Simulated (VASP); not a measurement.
# NiRh (R-3m) in VASP: further runs

NiRh is run at these levels: PBEsol; tasks: single point.

Program: VASP 6.6.1. These are calculated values, not measurements. Logs are shortened: lines on timing, memory, paths and dates and some standing lists are left out, and cuts for length are marked.

## 1. The cell of the first run

It takes space group R-3m (No. 166, trigonal). The conventional cell has a = 2.334 Å, b = 2.334 Å, c = 10.952 Å, α = 90.00°, β = 90.00°, γ = 120.00°. Ni (site symmetry -3m) has 6 Rh at 2.27 Å and 6 Ni at 2.33 Å within 3.0 Å. Rh (site symmetry -3m) has 6 Ni at 2.27 Å and 6 Rh at 2.33 Å within 3.0 Å.

## 2. Single point, PBEsol, collinear spin, ferromagnetic start (8.61 Å³/atom)

The input, INCAR:

```
PREC = Accurate
ENCUT = 520
EDIFF = 1E-6
ISMEAR = -1
SIGMA = 0.05
LREAL = F
LASPH = T
NELM = 150
ALGO = Normal
ISIF = 2
LWAVE = F
LCHARG = F
ISPIN = 2
MAGMOM = 1.5 1
LORBIT = 11
LMAXMIX = 4
GGA = PS
NBANDS = 24
```

The input, KPOINTS:

```
Automatic mesh
0
Gamma
  15 15 15
```

The input, POSCAR:

```
NiRh
1.0
    1.1668198119      0.6736637325      3.6508005796
   -1.1668198119      0.6736637325      3.6508005796
    0.0000000000     -1.3473274650      3.6508005796
Ni Rh
1 1
Direct
    0.0000000000      0.0000000000      0.0000000000
    0.5000000000      0.5000000000      0.5000000000
```

Potentials or basis: VASP PAW PBE potentials, release 64 (Ni, Rh_pv).

Started as:

```bash
> cat potpaw_PBE.64/Ni/POTCAR potpaw_PBE.64/Rh_pv/POTCAR > POTCAR
> mpirun -np 1 vasp_std > vasp.out
```

OUTCAR:

```text
PREC = Accurate
   ENCUT = 520
   EDIFF = 1E-6
   ISMEAR = -1
   LREAL = F
   LASPH = T
   NELM = 150
   ISIF = 2
   ISPIN = 2
   LORBIT = 11
   GGA = PS

 ion  position               nearest neighbor table
   1  0.000  0.000  0.000-   2 2.27   2 2.27   2 2.27   2 2.27   2 2.27   2 2.27
   2  0.500  0.500  0.500-   1 2.27   1 2.27   1 2.27   1 2.27   1 2.27   1 2.27

  LATTYP: Found a trigonal (rhomboedric) cell.
 ALAT       =     3.8914825157
 COS(alpha) =     0.8201926594

  Lattice vectors:

 A1 = (   1.1668198119,   0.6736637325,   3.6508005796)
 A2 = (  -1.1668198119,   0.6736637325,   3.6508005796)
 A3 = (   0.0000000000,  -1.3473274650,   3.6508005796)

Analysis of symmetry for initial positions (statically):
=====================================================================
 Subroutine PRICEL returns:
 Original cell was already a primitive cell.

 Routine SETGRP: Setting up the symmetry group for a
 trigonal (rhombohedral) supercell.

 Subroutine GETGRP returns: Found 12 space group operations
 (whereof 12 operations were pure point group operations)
 out of a pool of 12 trial point group operations.

The static configuration has the point symmetry D_3d.

Analysis of symmetry for dynamics (positions and initial velocities):
=====================================================================
 Subroutine PRICEL returns:
 Original cell was already a primitive cell.

 Routine SETGRP: Setting up the symmetry group for a
 trigonal (rhombohedral) supercell.

 Subroutine GETGRP returns: Found 12 space group operations
 (whereof 12 operations were pure point group operations)
 out of a pool of 12 trial point group operations.

The dynamic configuration has the point symmetry D_3d.

Analysis of structural, dynamic, and magnetic symmetry:
=====================================================================
 Subroutine PRICEL returns:
 Original cell was already a primitive cell.

 Routine SETGRP: Setting up the symmetry group for a
 trigonal (rhombohedral) supercell.

 Subroutine GETGRP returns: Found 12 space group operations
 (whereof 12 operations were pure point group operations)
 out of a pool of 12 trial point group operations.

The overall configuration has the point symmetry D_3d.

 Subroutine INISYM returns: Found 12 space group operations
 (whereof 12 operations are pure point group operations),
 and found     1 'primitive' translations

----------------------------------------------------------------------------------------

                                     Primitive cell

  volume of cell :      17.2181

  direct lattice vectors                    reciprocal lattice vectors
     1.166819812  0.673663733  3.650800580     0.428515179  0.247403354  0.091304175
    -1.166819812  0.673663733  3.650800580    -0.428515179  0.247403354  0.091304175
     0.000000000 -1.347327465  3.650800580     0.000000000 -0.494806707  0.091304175

  length of vectors
     3.891482516  3.891482516  3.891482516     0.503160143  0.503160143  0.503160143

  position of ions in fractional coordinates (direct lattice)
     0.000000000  0.000000000  0.000000000
     0.500000000  0.500000000  0.500000000

  ion indices of the primitive-cell ions
   primitive index   ion index
                 1           1
                 2           2

----------------------------------------------------------------------------------------

 KPOINTS: Automatic mesh

Automatic generation of k-mesh.
 Grid dimensions read from file:
 generate k-points for:   15   15   15

 Generating k-lattice:

  Cartesian coordinates                     Fractional coordinates (reciprocal lattice)
     0.028567679  0.016493557  0.006086945     0.066666667  0.000000000  0.000000000
    -0.028567679  0.016493557  0.006086945     0.000000000  0.066666667  0.000000000
     0.000000000 -0.032987114  0.006086945     0.000000000  0.000000000  0.066666667

  Length of vectors
     0.033544010  0.033544010  0.033544010

  Shift w.r.t. Gamma in fractional coordinates (k-lattice)
     0.000000000  0.000000000  0.000000000

 Subroutine IBZKPT returns following result:
 ===========================================

 Found    344 irreducible k-points:

 Following reciprocal coordinates:
            Coordinates               Weight
  0.000000  0.000000  0.000000      1.000000
  0.066667 -0.000000  0.000000      6.000000
  0.133333  0.000000  0.000000      6.000000
  0.200000  0.000000  0.000000      6.000000
  0.266667  0.000000  0.000000      6.000000
  0.333333  0.000000  0.000000      6.000000
[... 16 lines left out ...]
  0.133333  0.133333  0.000000      6.000000
  0.200000  0.133333  0.000000     12.000000
 [... further k-points ...]
   k-points           NKPTS =    344   k-points in BZ     NKDIM =    344   number of bands    NBANDS=     24
   number of dos      NEDOS =    301   number of ions     NIONS =      2
   total plane-waves  NPLWV =  27000
   dimension x,y,z NGX =    30 NGY =   30 NGZ =   30
   dimension x,y,z NGXF=    60 NGYF=   60 NGZF=   60
   ions per type =               1   1
   NGX,Y,Z   is equivalent  to a cutoff of  12.82, 12.82, 12.82 a.u.
   NGXF,Y,Z  is equivalent  to a cutoff of  25.63, 25.63, 25.63 a.u.
 SYSTEM =  unknown system
   PREC   = accura    normal or accurate (medium, high low for compatibility)
   ISTART =      0    job   : 0-new  1-cont  2-samecut
   ICHARG =      2    charge: 1-file 2-atom 10-const
   ISPIN  =      2    spin polarized calculation?
   LNONCOLLINEAR =      F non collinear calculations
   LSORBIT =      F    spin-orbit coupling
   LASPH  =      T    aspherical Exc in radial PAW
   ENCUT  =  520.0 eV  38.22 Ry    6.18 a.u.   7.24  7.24  7.24*2*pi/ulx,y,z
   NELM   =    150;   NELMIN=  2; NELMDL= -5     # of ELM steps
   EDIFF  = 0.1E-05   stopping-criterion for ELM
   LREAL  =      F    real-space projection
   EDIFFG = 0.1E-04   stopping-criterion for IOM
   NSW    =      0    number of steps for IOM
   IBRION =     -1    ionic relax: 0-MD 1-quasi-New 2-CG
   NFREE  =      0    steps in history (QN), initial steepest desc. (CG)
   ISIF   =      2    stress and relaxation
   ISYM   =      2    0-nonsym 1-usesym 2-fastsym
   POTIM  = 0.5000    time-step for ionic-motion
   TEBEG  =    0.0;   TEEND  =   0.0 temperature during run
   PSTRESS=    0.0 pullay stress
   NELECT =      25.0000    total number of electrons
   NUPDOWN=      -1.0000    fix difference up-down
   EMIN   =  10.00;   EMAX   =-10.00  energy-range for DOS
   EFERMI =   0.00;   METHOD = LEGACY
   ISMEAR =    -1;   SIGMA  =   0.05  broadening in eV -4-tet -1-fermi 0-gaus
   EFERMI_NEDOS =   21; number of points for ismear=-14 and -15
   IALGO  =     38    algorithm
   IMIX   =      4    mixing-type and parameters
     AMIX     =   0.40;   BMIX     =  1.00
     AMIX_MAG =   1.60;   BMIX_MAG =  1.00
  volume/ion in A,a.u.               =       8.61        58.10
  Fermi-wavevector in a.u.,A,eV,Ry     =   1.853785  3.503146 46.756683  3.436519
  Thomas-Fermi vector in A             =   2.903244
   LORBIT       =     11    0 simple, 1 ext, 2 COOP (PROOUT), +10 PAW based schemes
   GGA     = PS    functional components
   LHFCALC =     F    Hartree Fock is set to
   AEXX    =    0.0000 exact exchange contribution
   IVDW    =     0    specifies the selected vdW correction
   LEPSILON=     F    determine dielectric tensor
   LRPA    =     F    only Hartree local field effects (RPA)
 spin polarized calculation
  energy-cutoff  :      520.00
  volume of cell :       17.22
 maximum number of plane-waves:       493
 NGX is ok and might be reduce to    30
   NGX = 15   NGY = 15   NGZ = 15

 number of electron      25.0000005 magnetization      -0.0048801

 number of electron      25.0000005 magnetization       0.0024404

 Free energy of the ion-electron system (eV)
  ---------------------------------------------------
  ext. energy  EPLUGINS =         0.00000000
  ---------------------------------------------------
  free energy    TOTEN  =       -10.92808641 eV

  energy without entropy =      -10.91177351  energy(sigma->0) =      -10.91992996

 E-fermi :  17.7016     XC(G=0): -16.2150

 val. band max:       17.6985227451   @ k =  -0.2667   0.1333   0.0667
 cond. band min:      17.7025503946   @ k =  -0.1333  -0.2667   0.0667
 fundamental gap:      0.0040276495
 Fermi energy:        17.7015722172

 spin component 1

 k-point     1 :       0.0000    0.0000    0.0000
  band No.  band energies     occupation
      1     -30.2441      1.00000
      2     -29.1395      1.00000
      3     -29.1395      1.00000
      4       6.4906      1.00000
      5       8.7529      1.00000
      6      12.4859      1.00000
[... 16 lines left out ...]
     23      46.6166      0.00000
     24      47.6090      0.00000

 k-point     2 :       0.0667   -0.0000    0.0000
  band No.  band energies     occupation
      1     -30.2301      1.00000
      2     -29.2429      1.00000
      3     -29.1625      1.00000
      4       6.7031      1.00000
      5       8.9555      1.00000
      6      12.3212      1.00000
[... 16 lines left out ...]
     23      46.3696      0.00000
     24      47.3515      0.00000

 k-point     3 :       0.1333    0.0000    0.0000
  band No.  band energies     occupation
      1     -30.1902      1.00000
      2     -29.5305      1.00000
      3     -29.2273      1.00000
      4       7.2982      1.00000
      5       9.4974      1.00000
      6      11.9373      1.00000
[... 16 lines left out ...]
     23      45.9071      0.00000
     24      47.2855      0.00000
[... 514 lines left out ...]
 k-point    23 :       0.1333    0.1333    0.0000
  band No.  band energies     occupation
      1     -30.1920      1.00000
      2     -29.5306      1.00000
      3     -29.2268      1.00000
      4       7.3732      1.00000
      5       9.4721      1.00000
      6      11.9922      1.00000
[... 16 lines left out ...]
     23      45.6581      0.00000
     24      46.7472      0.00000

 k-point    24 :       0.2000    0.1333    0.0000
  band No.  band energies     occupation
      1     -30.1555      1.00000
      2     -29.7748      1.00000
      3     -29.2987      1.00000
      4       7.9352      1.00000
      5       9.8952      1.00000
      6      11.6940      1.00000
[... 16 lines left out ...]
     23      45.4893      0.00000
     24      47.3520      0.00000

 [... further k-points ...]

 spin component 2

 k-point     1 :       0.0000    0.0000    0.0000
  band No.  band energies     occupation
      1     -30.2436      1.00000
      2     -29.1392      1.00000
      3     -29.1392      1.00000
      4       6.4908      1.00000
      5       8.7533      1.00000
      6      12.4863      1.00000
[... 16 lines left out ...]
     23      46.6169      0.00000
     24      47.6091      0.00000

 k-point     2 :       0.0667   -0.0000    0.0000
  band No.  band energies     occupation
      1     -30.2295      1.00000
      2     -29.2426      1.00000
      3     -29.1623      1.00000
      4       6.7034      1.00000
      5       8.9559      1.00000
      6      12.3216      1.00000
[... 16 lines left out ...]
     23      46.3699      0.00000
     24      47.3517      0.00000

 k-point     3 :       0.1333    0.0000    0.0000
  band No.  band energies     occupation
      1     -30.1897      1.00000
      2     -29.5303      1.00000
      3     -29.2270      1.00000
      4       7.2984      1.00000
      5       9.4978      1.00000
      6      11.9377      1.00000
[... 16 lines left out ...]
     23      45.9074      0.00000
     24      47.2858      0.00000
[... 514 lines left out ...]
 k-point    23 :       0.1333    0.1333    0.0000
  band No.  band energies     occupation
      1     -30.1914      1.00000
      2     -29.5303      1.00000
      3     -29.2265      1.00000
      4       7.3735      1.00000
      5       9.4725      1.00000
      6      11.9925      1.00000
[... 16 lines left out ...]
     23      45.6583      0.00000
     24      46.7474      0.00000

 k-point    24 :       0.2000    0.1333    0.0000
  band No.  band energies     occupation
      1     -30.1550      1.00000
      2     -29.7745      1.00000
      3     -29.2984      1.00000
      4       7.9355      1.00000
      5       9.8956      1.00000
      6      11.6944      1.00000
[... 16 lines left out ...]
     23      45.4896      0.00000
     24      47.3522      0.00000

 [... further k-points ...]
[... 5 lines left out ...]
  --------------------------------------------------------------------------------------
  -------------------------------------------------------------------------------------
  Total       21.9019131     21.9019131     22.0795169      0.0000000      0.0000000      0.0000000
  in kB     2038.0099975   2038.0099975   2054.5363313      0.0000000      0.0000000      0.0000000
  external PRESSURE =    2043.5187754 kB  Pullay stress =       0.0000000 kB

 VOLUME and BASIS-vectors are now :
 -----------------------------------------------------------------------------
  energy-cutoff  :      520.00
  volume of cell :       17.22
      direct lattice vectors                 reciprocal lattice vectors
     1.166819812  0.673663733  3.650800580     0.428515179  0.247403354  0.091304175
    -1.166819812  0.673663733  3.650800580    -0.428515179  0.247403354  0.091304175
     0.000000000 -1.347327465  3.650800580     0.000000000 -0.494806707  0.091304175

 POSITION                                       TOTAL-FORCE (eV/Angst)
 -----------------------------------------------------------------------------------
      0.00000      0.00000      0.00000         0.000000     -0.000000      0.000000
      0.00000      0.00000      5.47620         0.000000      0.000000     -0.000000
 -----------------------------------------------------------------------------------
    total drift:                               -0.000000      0.000000      0.000000

  FREE ENERGIE OF THE ION-ELECTRON SYSTEM (eV)
  ---------------------------------------------------
  free  energy   TOTEN  =       -10.9280864101 eV

  energy  without entropy=      -10.9117735053  energy(sigma->0) =      -10.91992996

 total charge

# of ion       s       p       d       tot
------------------------------------------
    1        0.672   0.920   8.650  10.242
    2        0.629   6.634   7.585  14.848
--------------------------------------------------
tot          1.301   7.554  16.234  25.090

 magnetization (x)

# of ion       s       p       d       tot
------------------------------------------
    1       -0.000  -0.000   0.001   0.001
    2       -0.000  -0.000   0.000   0.000
--------------------------------------------------
tot         -0.000  -0.000   0.001   0.001
```

It took 5.1 min on 1 thread of Intel Xeon 6975P-C (Granite Rapids), shared host; peak memory 0.37 GiB.

Results:

| Quantity | Value |
| --- | --- |
| Free energy | -10.9281 eV |
| Pressure | 204.4 GPa |
| Net moment | 0.00 μB per cell |

Caveat: the cell stands under pressure; the moments typed at the start vanished in this run; the PAW data sets were made with another functional, which shifts forces and pressure a little.

## 3. Single point, PBEsol, collinear spin, ferromagnetic start

This run uses another cell than the first one, of 12.30 Å³/atom.

The input, INCAR:

```
PREC = Accurate
ENCUT = 520
EDIFF = 1E-7
ISMEAR = -1
SIGMA = 0.05
LREAL = F
LASPH = T
NELM = 150
ALGO = Normal
ISIF = 2
LWAVE = F
LCHARG = T
ISPIN = 2
MAGMOM = 1.5 1
LORBIT = 11
LMAXMIX = 4
GGA = PS
LELF = T
LVHAR = T
NBANDS = 24
```

The input, KPOINTS:

```
regular mesh
0
Gamma
  15 15 15
```

The input, POSCAR:

```
NiRh
1.0
    1.3141283400      0.7587123509      4.1117064147
   -1.3141283400      0.7587123509      4.1117064147
    0.0000000000     -1.5174247017      4.1117064147
Ni Rh
1 1
Direct
    0.0000000000      0.0000000000      0.0000000000
    0.5000000000      0.5000000000      0.5000000000
```

Potentials or basis: VASP PAW PBE potentials, release 64 (Ni, Rh_pv).

Started as:

```bash
> cat potpaw_PBE.64/Ni/POTCAR potpaw_PBE.64/Rh_pv/POTCAR > POTCAR
> mpirun -np 1 vasp_std > vasp.out
```

Run time: 35 min. Hardware: 1 thread of Intel Xeon 8259CL, shared host; peak memory 0.48 GiB.

It converged, with:

- Free energy: -14.1460 eV
- Pressure: -2.5 GPa
- Net moment: 0.91 μB per cell
- Site moments: Ni +0.60; Rh +0.32 μB
- Valence electrons inside the program's atomic spheres: Ni 9.26; Rh 13.86

Stress tensor (GPa, compression positive):
```
-3.73  0.00  0.00
 0.00 -3.73  0.00
 0.00  0.00  0.02
```

Levels at points of the mesh, in eV from the Fermi level:
Spin up:
```csv
k point,band 9,band 10,band 11,band 12,band 13,band 14,band 15,band 16,band 17,band 18
"(0.00, 0.00, 0.00)",-2.49,-2.36,-1.16,-1.16,0.20,0.20,0.71,8.02,16.67,19.74
```
Spin down:
| k point | band 8 | band 9 | band 10 | band 11 | band 12 | band 13 | band 14 | band 15 | band 16 | band 17 |
| --- | --- | --- | --- | --- | --- | --- | --- | --- | --- | --- |
| (0.00, 0.00, 0.00) | -1.94 | -1.94 | -1.78 | -0.69 | -0.69 | 0.65 | 0.65 | 0.73 | 8.26 | 16.68 |

Caveat: the PAW data sets were made with another functional, which shifts forces and pressure a little.
